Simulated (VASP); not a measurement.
Ba2NF:

```xyz
4
Lattice="4.1082 0.0000 0.0000 0.0000 4.1082 0.0000 0.0000 0.0000 5.5988" Properties=species:S:1:pos:R:3 pbc="T T T"
Ba    2.0541    2.0541    2.7994
Ba    0.0000    0.0000    0.0000
F     2.0541    2.0541    0.0000
N     0.0000    0.0000    2.7994
```

The cell comes from a database or a generator and needn't be the stable form of this composition.

Base run:

```yaml
Program: VASP 6.6.1
Functional: BLYP
Potentials_or_basis: VASP PAW PBE potentials, release 64 (Ba_sv, F, N)
Cutoff: 520 eV
k_mesh: 5 × 5 × 4
Occupations: fermi-dirac, width 0.05 eV
Spin: no spin polarisation
```

Its results: pressure 2.4 GPa.

Problem. The run is repeated on the same cell with these changes: functional from BLYP to r2SCAN. What comes out?

Solution. Pressure -0.9 GPa.

Caveats: the PAW data sets were made with another functional, which shifts forces and pressure a little.

Wall times with 4 atoms in the input: BLYP band structure, 2.5 min; r2SCAN band structure, 8.3 min. They ran on one MPI rank of AMD EPYC 7R13 (Zen 3). Launch command: `mpirun -np 1 vasp_std > vasp.out`. This isn't a like-for-like benchmark. The hosts were shared, so the times are rough.
